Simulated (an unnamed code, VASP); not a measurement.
# Cross-check of Pd (fcc) between VASP and the unnamed code, part 2 of 2

One calculation is typed for both programs; each brings its own data sets. How far apart do they land? The cell is taken from a series of runs on this material, whose earlier steps may have relaxed, scaled, displaced or heated it; both programs get it as it stands.

VASP 6.6.1 and the unnamed code.

So far. Step 2 (VASP: single point, PBE0): The run ends at a pressure of 4.64 GPa.

## 3. The unnamed code: single point, PBE0

Level of this step: the unnamed code beside VASP: Kohn-Sham DFT, plane waves, PBE0 (unnamed code).

The unnamed code runs on its default PAW (the set named soft_2) files.

The same cell, functional, mesh and smearing now go to the unnamed code.

input.yaml reads:

```yaml
crystal:
  lattice:
    - [0.0, 1.9378424874, 1.9378424874]
    - [1.9378424874, 0.0, 1.9378424874]
    - [1.9378424874, 1.9378424874, 0.0]
  atoms:
    - { symbol: Pd, position: [0.0, 0.0, 0.0] }
basis:
  ecutwfc: 420
  xc_grid: 2
hamiltonian:
  xc: pbe0
kpoints:
  mp_grid: { grid: [10, 10, 10] }
scf:
  occupations: { method: fermi_dirac, width: 0.05 }
  max_iter: 150
output:
  forces: true
  stress: true
checkpoint:
  write: "../Pd.pbe0.run"
  compress: false
  write_wavefunctions: false
  write_every: 100000
```

On the command line:

```
$ dft run input.yaml --threads 8 --pin off --max-ram 13189MiB --backend cpu --events-out ev --progress --plain --runs-dir out
```

Numbers of over 12 decimals in the logs are rounded to 6 here.

What it wrote:

```text
Warning: output.stress: scf.convergence.dr2_threshold = 1e-7 eV (the SCF's general default) is looser than the 1e-10 eV advised for a printed stress (1e-10 eV for each atom of the cell: 1). What an SCF threshold leaves in a stress goes as its square root, and in the free energy as the threshold itself, and one threshold admits the most on a small cell: [figures from the program's tests cut] Set scf.convergence.dr2_threshold to 1e-10 eV or tighter. The threshold is an SCF's pass mark: one that does not reach it within its budget of iterations ends unconverged, or closes short of it on a stop that the run arms, and scf.convergence.dr2_threshold's page says what that costs each kind of run
Warning: output.stress: scf.exx.energy_threshold = 1e-6 eV is looser than the 1e-8 eV advised for a stress under a hybrid functional (1e-8 eV for each atom of the cell: 1). Every SCF of the exchange loop can meet its threshold on dr2 while the loop round them stops early: no threshold on dr2 bounds what that leaves in the stress. Set scf.exx.energy_threshold to 1e-8 eV or tighter. The threshold is the loop's pass mark: a loop that does not reach it within its budget of cycles ends unconverged, and scf.exx.energy_threshold's page has the law
Engine: dft, x86_64-unknown-linux-gnu
Pseudopotentials: kind: paw
Pseudopotential: Pd, paw, valence charge 18, recommended cutoff 420 eV (normal), Pd.paw
Functional definition: PBE0
  parameter a = 0.25
  parameter kappa = 0.804
  parameter beta = 0.066725
  exchange = (1 - a)*pbe_x(kappa = kappa, mu = beta*pi^2/3) + a*exact_x
  correlation = pbe_c(beta = beta)
Crystal: 1 atoms, lattice volume = 14.554 Å³
Basis set: ecut = 420 eV, 283 PW (Γ), exchange–correlation on 40×40×40 points (8 copies of the dense FFT grid, shifted against one another)
Bands: 13, of which v1, the nominal top of the filled ones, is band 9 counted from 1 (8 counted from 0)
Symmetry: 48 space group operations
Space group: Fm-3m (ITA 225), of the structure as read, at distance tolerance 2.4e-5 Å
k-points: 47 of 1000
Non-local potential: Pd, projectors of the file, l = 0: 2, l = 1: 2, l = 2: 2, l = 3: 1
PAW form: soft (Blöchl's): semilocal exchange-correlation on the pseudo side does not see the compensation charge
PAW frozen core: Pd, regenerated for the run's functional, and the local potential with it (the file was generated under x = pbe(κ = 0.804, μ = 0.219515), c = pbe(β = 0.066725))
PAW one-centre angular grid: Pd, 590 points (default); XC on 64 Gauss nodes
Initial density: superposition of atomic densities (neutral atoms: chi_scale 0, normalization atom), corrected by the library's trained network
Initial wavefunctions: pseudopotential atomic-orbital guess
Functional: x = pbe(κ = 0.804, μ = 0.219515), c = pbe(β = 0.066725), warm-up for x = 0.75 pbe(κ = 0.804, μ = 0.219515) + 0.25 exact, c = pbe(β = 0.066725)
SCF iter   1: F=—  HF=-6972.847659 eV  |F-HF|=—  |Δ(HF+E_count)|=         —  Δρ=3.07e-3  dr2=7.85e-4  ethr=1.77e-3  ⟨swp⟩=7.4  Hψ=2702  notcnv=0
preconditioner: auto → none  [metal: Δε(μ)=0.039 eV  Ē_g=14.415 eV  σ=0.050 eV  W_gap=0.19  n_scr=8 (ndim 8)  ℏωp=30.8 eV  f_vac=0.000  D(μ)=1.71/eV (n_scr^D=26)  sad-step TF]
SCF iter   2: F=—  HF=-6972.847865 eV  |F-HF|=—  |Δ(HF+E_count)|=   2.06e-4  Δρ=1.71e-3  dr2=2.01e-4  ethr=4.36e-6  ⟨swp⟩=3.2  Hψ=1366  notcnv=0  defer=1
SCF iter   3: F=—  HF=-6972.847940 eV  |F-HF|=—  |Δ(HF+E_count)|=   7.55e-5  Δρ=4.75e-4  dr2=3.20e-5  ethr=1.11e-6  ⟨swp⟩=2.0  Hψ=1053  notcnv=0
iter 4 solved again at ethr=3.73e-9 eV; its pass at ethr=1.78e-7 eV (dr2=6.72e-7 eV) is discarded
SCF iter   4: F=—  HF=-6972.847933 eV  |F-HF|=—  |Δ(HF+E_count)|=   7.39e-6  Δρ=9.95e-5  dr2=6.69e-7  ethr=3.73e-9  ⟨swp⟩=2.2  Hψ=2354  notcnv=0
SCF iter   5: F=—  HF=-6972.847933 eV  |F-HF|=—  |Δ(HF+E_count)|=   3.20e-7  Δρ=4.59e-6  dr2=1.43e-9  ethr=3.72e-9  ⟨swp⟩=2.5  Hψ=1077  notcnv=0
SCF iter   6: F=-6972.847933 eV  HF=-6972.847933 eV  |F-HF|=3.27e-11  |Δ(HF+E_count)|=   1.77e-9  Δρ=8.95e-7  dr2=2.97e-11  ethr=7.93e-12  ⟨swp⟩=3.4  Hψ=1480  notcnv=0  defer=1
SCF 1 converged in 6 iterations: F = -6972.847933 eV  dr2 = 2.97e-11
  greatest PAW one-centre occupation: 0.999 electrons in one spin orbital (limit 2), on the Pd atom at site 0 (counted from 0), in its partial waves of l = 0
Initial density: handed on by an earlier stage of this run
Initial wavefunctions: those handed on with the density
Functional: x = 0.75 pbe(κ = 0.804, μ = 0.219515) + 0.25 exact, c = pbe(β = 0.066725)
Frozen-core exchange: fock
[...]
SCF iter   4: F=-6974.607952 eV  HF=-6974.607952 eV  |F-HF|=2.67e-10  |Δ(HF+E_count)|=  9.03e-10  Δρ=2.24e-6  dr2=4.07e-10  ethr=5.37e-11  ⟨swp⟩=3.1  Hψ=1602  notcnv=0  defer=1
SCF 4 converged in 4 iterations: F = -6974.607952 eV  dr2 = 4.07e-10
  Residual-converged pass: ⟨swp⟩=2.9  Hψ=1111  notcnv=0  max |occ|·‖R‖ = 2.4e-6 eV (tolerance 2.4e-6 eV)  dr2=4.01e-10  dr2_onsite=5.66e-11  max |Δocc| = 6.6e-12
hybrid outer 3: dexx = +2.382e-4 eV, tail = 4.40e-4 eV, Δε = 5.59e-2 eV (about 5.14e-2 eV left of the loop's levels), ΔF = 9.86e-32 eV/Å (tail 8.61e-31)
Frozen-core exchange: fock
SCF iter   1: F=—  HF=-6974.608406 eV  |F-HF|=—  |Δ(HF+E_count)|=         —  Δρ=4.63e-4  dr2=2.17e-4  ethr=1.22e-5  ⟨swp⟩=2.1  Hψ=1226  notcnv=0
preconditioner: auto → none  [insulator: Δε(μ)=0.417 eV  Ē_g=16.957 eV  σ=0.050 eV  W_gap=0.82  n_scr=8 (ndim 8)  ℏωp=30.8 eV  f_vac=0.000  D(μ)=0.46/eV (n_scr^D=0)]
SCF iter   2: F=—  HF=-6974.608403 eV  |F-HF|=—  |Δ(HF+E_count)|=   3.62e-6  Δρ=1.20e-4  dr2=1.08e-6  ethr=5.62e-8  ⟨swp⟩=3.0  Hψ=1217  notcnv=0
[...]
SCF 5 converged in 4 iterations: F = -6974.608402 eV  dr2 = 7.12e-9
  Residual-converged pass: ⟨swp⟩=3.0  Hψ=1305  notcnv=0  max |occ|·‖R‖ = 2.4e-6 eV (tolerance 2.4e-6 eV)  dr2=6.93e-9  dr2_onsite=1.93e-10  max |Δocc| = 8.0e-12
hybrid outer 4: dexx = +2.070e-4 eV, tail = 2.72e-3 eV, Δε = 4.37e-2 eV (about 6.03e-2 eV left of the loop's levels), ΔF = 5.34e-32 eV/Å (tail 8.32e-31)
Frozen-core exchange: fock
[...]
preconditioner: auto → none  [insulator: Δε(μ)=0.419 eV  Ē_g=16.957 eV  σ=0.050 eV  W_gap=0.84  n_scr=8 (ndim 8)  ℏωp=30.8 eV  f_vac=0.000  D(μ)=0.46/eV (n_scr^D=0)]
[...]
SCF 6 stopped early in 2 iterations: F = -6974.608990 eV  dr2 = 1.32e-5
hybrid outer 5: dexx = +2.893e-4 eV, tail = inf eV, Δε = 8.07e-2 eV (about 2.08e-1 eV left of the loop's levels)
Frozen-core exchange: fock
[...]
preconditioner: auto → none  [insulator: Δε(μ)=0.386 eV  Ē_g=16.954 eV  σ=0.050 eV  W_gap=0.79  n_scr=8 (ndim 8)  ℏωp=30.8 eV  f_vac=0.000  D(μ)=0.44/eV (n_scr^D=0)]
[...]
SCF iter  14: F=-6974.609057 eV  HF=-6974.609057 eV  |F-HF|=7.46e-10  |Δ(HF+E_count)|=   3.27e-6  Δρ=3.44e-6  dr2=1.57e-6  ethr=1.00e-12  ⟨swp⟩=3.4  Hψ=1363  notcnv=0
SCF iter  15: F=-6974.609062 eV  HF=-6974.609062 eV  |F-HF|=4.21e-9  |Δ(HF+E_count)|=   4.40e-6  Δρ=6.89e-6  dr2=1.33e-6  ethr=1.00e-12  ⟨swp⟩=4.1  Hψ=1717  notcnv=0
SCF iter  16: F=-6974.609069 eV  HF=-6974.609069 eV  |F-HF|=3.50e-9  |Δ(HF+E_count)|=   7.42e-6  Δρ=6.07e-6  dr2=6.60e-7  ethr=1.00e-12  ⟨swp⟩=3.9  Hψ=1553  notcnv=0
SCF iter  17: F=-6974.609072 eV  HF=-6974.609072 eV  |F-HF|=1.69e-10  |Δ(HF+E_count)|=   3.47e-6  Δρ=1.80e-6  dr2=3.73e-7  ethr=1.00e-12  ⟨swp⟩=4.4  Hψ=1673  notcnv=0
SCF iter  18: F=-6974.609074 eV  HF=-6974.609074 eV  |F-HF|=5.28e-11  |Δ(HF+E_count)|=   1.23e-6  Δρ=7.11e-7  dr2=2.11e-8  ethr=1.00e-12  ⟨swp⟩=3.9  Hψ=1557  notcnv=0
SCF iter  19: F=-6974.609074 eV  HF=-6974.609074 eV  |F-HF|=1.81e-9  |Δ(HF+E_count)|=   8.05e-8  Δρ=3.95e-6  dr2=3.95e-9  ethr=1.00e-12  ⟨swp⟩=3.3  Hψ=1488  notcnv=0
SCF 7 converged in 19 iterations: F = -6974.609074 eV  dr2 = 3.95e-9
  Residual-converged pass: ⟨swp⟩=1.5  Hψ=642  notcnv=0  max |occ|·‖R‖ = 2.4e-6 eV (tolerance 2.4e-6 eV)  dr2=3.95e-9  dr2_onsite=8.72e-11  max |Δocc| = 3.4e-14
hybrid outer 6: dexx = +4.225e-4 eV, tail = 1.40e-5 eV, Δε = 7.49e-2 eV (about 5.37e-2 eV left of the loop's levels)
Frozen-core exchange: fock
SCF iter   1: F=—  HF=-6974.609085 eV  |F-HF|=—  |Δ(HF+E_count)|=         —  Δρ=3.95e-6  dr2=1.58e-7  ethr=1.46e-8  ⟨swp⟩=2.4  Hψ=1243  notcnv=0
preconditioner: auto → none  [insulator: Δε(μ)=0.322 eV  Ē_g=16.957 eV  σ=0.050 eV  W_gap=0.61  n_scr=8 (ndim 8)  ℏωp=30.8 eV  f_vac=0.000  D(μ)=0.37/eV (n_scr^D=0)]
SCF iter   2: F=—  HF=-6974.609085 eV  |F-HF|=—  |Δ(HF+E_count)|=   3.52e-7  Δρ=2.60e-6  dr2=9.73e-8  ethr=8.54e-12  ⟨swp⟩=3.2  Hψ=1333  notcnv=0  defer=3
SCF iter   3: F=—  HF=-6974.609086 eV  |F-HF|=—  |Δ(HF+E_count)|=   4.91e-7  Δρ=9.13e-6  dr2=2.18e-8  ethr=1.62e-12  ⟨swp⟩=4.1  Hψ=1673  notcnv=0
SCF iter   4: F=-6974.609086 eV  HF=-6974.609086 eV  |F-HF|=1.18e-11  |Δ(HF+E_count)|=   5.16e-8  Δρ=5.82e-7  dr2=1.81e-10  ethr=1.62e-12  ⟨swp⟩=4.0  Hψ=1575  notcnv=0  defer=1
SCF 8 converged in 4 iterations: F = -6974.609086 eV  dr2 = 1.81e-10
  Residual-converged pass: ⟨swp⟩=2.0  Hψ=935  notcnv=0  max |occ|·‖R‖ = 7.6e-7 eV (tolerance 7.7e-7 eV)  dr2=1.81e-10  dr2_onsite=1.30e-12  max |Δocc| = 2.1e-13
hybrid outer 7: dexx = +3.977e-6 eV, tail = 2.07e-8 eV, Δε = 8.47e-3 eV (about 2.61e-3 eV left of the loop's levels), ΔF = 3.82e-30 eV/Å (tail 1.17e-30)
at 7 of the mixer's solves, all of them in the SCFs whose states led to this one, it left a direction of its history that read negative out of its fit and stepped the other way along it
hybrid SCF converged: 7 outer / 45 inner (+6 warm-up), last move |dexx| = 3.98e-6 eV, tail = 2.07e-8 eV
Stability not checked: this state was not tested for a lower state beside it, because the functional holds exact exchange (a hybrid, or Hartree-Fock), whose exchange loop this test does not read (fock_operator; see scf.lower_state_search)
Free energy (F): -6974.609086 eV
Frozen-core exchange: fock
Harris-Foulkes:  -6974.609086 eV  (|F-HF|=1.18e-11)
Internal energy: -6974.605950 eV  (E = F + TS)
E sigma→0 (E₀):  -6974.607518 eV
Entropy (-TS):   -0.003136 eV (-3.136 meV/atom)
Fermi energy:    19.325566 eV
--- Per-component energies (eV) ---
  E_band       = -180.375136
  E_kinetic    = 516.610984
  E_local      = -1735.832460  (includes V_loc(G=0)·N_el)
  E_nonlocal   = 217.673086
  E_hartree    = 708.950323
  E_xc         = -130.645235
  E_vxc        = -163.727089  (∫ρ·V_xc dr)
  E_exx        = -78.279913  (= α·E_x^exact, valence–valence)
  E_paw        = -3712.932976  (= ΣΔE_a)
  E_vpaw       = -276.440541  (= ΣTr[D̂ρ^β])
  E_aug_tail   = 0.000248  (compensation charges beyond the density's cutoff)
  E_ewald      = -2759.590368
  E_core_change = -0.559640  (= ΣΔE_core)
  E_smearing   = -0.003136  (= −TS)
  E_closure    = 0.000000  (closes the sum)
  Σ components = -6974.609086   (vs F -6974.609086, Δ=0.00e0)
--- Forces (eV/Å), atoms counted from 1 ---
  atom   1  Pd    -0.00000000     0.00000000     0.00000000
  max |Σ_I F_I| component: 3.81e-30 eV/Å
--- Stress (GPa, compression-positive) ---
        4.807961       0.000000       0.000000
        0.000000       4.807961      -0.000000
        0.000000       0.000000       4.807961
  P = ⅓ Tr σ = 4.8080 GPa (48.080 kbar)
--- Band table (eV; the first three rows and the last of 47) ---
  k-point 0: bands = [... 5 lower, 15.6779, 15.6779, 15.6779, 17.2951, 17.2951, 38.2761]
  k-point 1: bands = [... 5 lower, 15.5636, 15.8192, 15.8192, 17.2510, 17.2510, 38.6797]
  k-point 2: bands = [... 5 lower, 15.5641, 15.9932, 15.9932, 17.3650, 17.3650, 37.8134]
  k-point 46: bands = [... 5 lower, 14.4412, 16.0427, 17.4407, 20.1898, 28.7967, 31.6382]
  guard bands above this table: 2 of the run's 13 bands. The solve was not asked for them (output.publish_guard_bands: true or output.eigenvalues: true publishes all)
```

Run time: 23 s. Hardware: 8 threads of Intel Xeon Platinum 8488C (Sapphire Rapids), shared host.

The run ends at a pressure of 4.81 GPa.

## 4. Comparison

Known differences besides the potentials themselves: exact exchange at q = 0 is treated differently, which shows on coarse meshes; VASP keeps PBE cores, the unnamed code makes them for the functional; the data sets hold 18 valence electrons in the unnamed code (on its default PAW (the set named soft_2) files) and 10 in VASP; the cutoff is 420 eV in the unnamed code and 400 eV in VASP; VASP takes a coarser grid for exact exchange (PRECFOCK = Fast). Total energies have different zeros and are not compared.

Both answers:

```csv
quantity,unnamed code,VASP,difference
pressure (GPa),4.81,4.64,+0.16
```

## 5. Summary of results

| Property | Result |
| --- | --- |
| difference in pressure (single point, PBE0) | 0.16 GPa |

**Reading.** The difference in pressure is 0.16 GPa (single point, PBE0), within the 1 GPa picked in this series as the mark of a large difference. The data sets hold unlike numbers of valence electrons (18 in the unnamed code and 10 in VASP), so part of the differences may come from the potentials. How closely two codes agree says nothing of how well the functional describes the real material.

[Lines on the potential files, build, host, timing and source positions are cut from VASP's logs without a mark.]

[Logs are printed without paths, hosts, clocks, repeated set-up lines and the standing remarks that a program may print on its own settings, such as how far it seeks lower states.]

[Hosts, paths, dates, database ids (printed as entryN), source tags and the programs' standing remarks are cut or masked in the printed files.]

[VASP runs that did not converge can be left out without a line of their own.]
